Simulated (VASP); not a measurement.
**A VASP 6.6.1 single-point calculation on HCl**

INCAR

```
ENCUT = 520
EDIFF = 1E-7
ISIF = 2
LCHARG = .FALSE.
NBANDS = 6
IBRION = -1
PREC = Accurate
LREAL = .FALSE.
LWAVE = .FALSE.
GGA = PE
ISMEAR = -1
SIGMA = 0.02
NELM = 120
NSW = 0
LASPH = .TRUE.
```

KPOINTS

```
KPOINTS created by Atomic Simulation Environment
0
Gamma
10 10 10
0 0 0
```

POSCAR

```
H  Cl
 1.0000000000000000
    -2.0313762160000000    2.0326228425999999    2.7238363206999998
     2.0313762160000000   -2.0326228425999999    2.7238363206999998
     2.0313762160000000    2.0326228425999999   -2.7238363206999998
 H   Cl
   1   1
Cartesian
  0.0000000000000001  0.0000000000000001  3.9003647681333051
  0.0000000000000000 -0.0000000000000001  5.1863531977218953
```

The recommended PBE PAW datasets give the neutral cell 8 valence electrons.

Command

```
mpirun -np 1 vasp_std
```

Problem. Predict the outcome of this run.

Solution. It converged. Results: gap between bands v and c on the k mesh 5.32 eV; least direct gap on the k mesh 5.32 eV; pressure 0.4 GPa; largest force 0.11 eV/Å. Band v is the last that the valence electrons fill when counted band by band, and c is the next.

OSZICAR

```
N       E                     dE             d eps       ncg     rms          rms(c)
DAV:   1     0.335478264012E+02    0.33548E+02   -0.32313E+03  2058   0.103E+03
DAV:   2    -0.427471028150E+01   -0.37823E+02   -0.36330E+02  2928   0.160E+02
DAV:   3    -0.630480862326E+01   -0.20301E+01   -0.20301E+01  2238   0.449E+01
DAV:   4    -0.632045523230E+01   -0.15647E-01   -0.15647E-01  3654   0.461E+00
DAV:   5    -0.632046552867E+01   -0.10296E-04   -0.10297E-04  3054   0.104E-01    0.773E+00
DAV:   6    -0.620177440771E+01    0.11869E+00   -0.24034E-01  2154   0.379E+00    0.456E+00
DAV:   7    -0.618331200472E+01    0.18462E-01   -0.14255E-01  2496   0.309E+00    0.113E+00
DAV:   8    -0.618382374240E+01   -0.51174E-03   -0.10605E-02  2274   0.108E+00    0.207E-01
DAV:   9    -0.618394877975E+01   -0.12504E-03   -0.47985E-04  3432   0.242E-01    0.555E-02
DAV:  10    -0.618401874388E+01   -0.69964E-04   -0.67509E-05  2418   0.887E-02    0.141E-02
DAV:  11    -0.618403681557E+01   -0.18072E-04   -0.11814E-05  2946   0.418E-02    0.164E-02
DAV:  12    -0.618403817119E+01   -0.13556E-05   -0.69903E-07  3030   0.104E-02    0.253E-03
DAV:  13    -0.618403893470E+01   -0.76351E-06   -0.81133E-07  2418   0.106E-02    0.852E-04
DAV:  14    -0.618403897915E+01   -0.44448E-07   -0.29413E-08  3348   0.219E-03
   1 F= -.61840390E+01 E0= -.61840390E+01  d E =-.281234E-10
```

On sound settings PBE gives a gap of 5.32 eV on its mesh and a pressure of 0.4 GPa for the intended cell.

The VASP run behind this (2 atoms in its input) took 44 s on one MPI rank of Intel Xeon Platinum 8488C. The host was shared with other jobs, which can slow a run.
